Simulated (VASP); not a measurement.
Runs of VASP 6.6.1 on AgPd. The cell holds a slab with vacuum, 6 atoms: a = 2.824 Å, b = 2.824 Å, c = 26.586 Å, α = 90.00°, β = 90.00°, γ = 120.00°. 

| task | level | cell | cutoff (eV) | smearing | dipole correction | atoms held fixed (from 0) | gap on the mesh (eV) | largest force (eV/Å) |
| --- | --- | --- | --- | --- | --- | --- | --- | --- |
| single point | PBE | the (0 0 1) slab of AgPd, cut from the database cell, not relaxed | 520 | fermi-dirac 0.05 eV | yes | - | none | 0.11 |
| work function | PBE | the (0 0 1) slab of AgPd, cut from the database cell, not relaxed | 520 | gaussian 0.05 eV | yes | - | none | (a) |
| single point | PBEsol | the (0 0 1) slab of AgPd, cut from the database cell, not relaxed | 500 | gaussian 0.05 eV | - | - | none | 0.28 |
| relaxation of the atoms | RPBE | atoms relaxed from: the (0 0 1) slab of AgPd, cut from the database cell, not relaxed | 520 | gaussian 0.05 eV | yes | [0, 3, 1] | none | - |
| relaxation of the atoms | PBE+D3 | atoms relaxed from: the (0 0 1) slab of AgPd, cut from the database cell, not relaxed | 520 | gaussian 0.05 eV | yes | [0, 3, 1] | none | - |

Alike in all rows: potentials or basis VASP PAW PBE potentials, release 64 (Pd, Ag); no spin polarisation; k mesh 11 × 11 × 1.

Problem. Estimate the missing entries.

Solution. (a) 0.10.

Caveats: the PAW data sets were made with another functional, which shifts forces and pressure a little (some runs).

A k mesh can miss the band edges, and the runs leave out spin-orbit coupling on Ag, Pd.

A gap of «none» marks a metal or a gap under the smearing width.

Time and hardware: 5 timed runs behind this needed 2.1 to 13 min of wall time each (median 2.1 min), on one MPI rank of Intel Xeon 6975P-C (Granite Rapids). For example: PBE single point, 2.1 min; PBEsol single point, 2.1 min; PBE+D3 relaxation, 8.5 min; RPBE relaxation, 13 min. Launch command: `mpirun -np 1 vasp_std > vasp.out`. Each time covers all that its run computed. The hosts were shared with other jobs, which can slow a run.
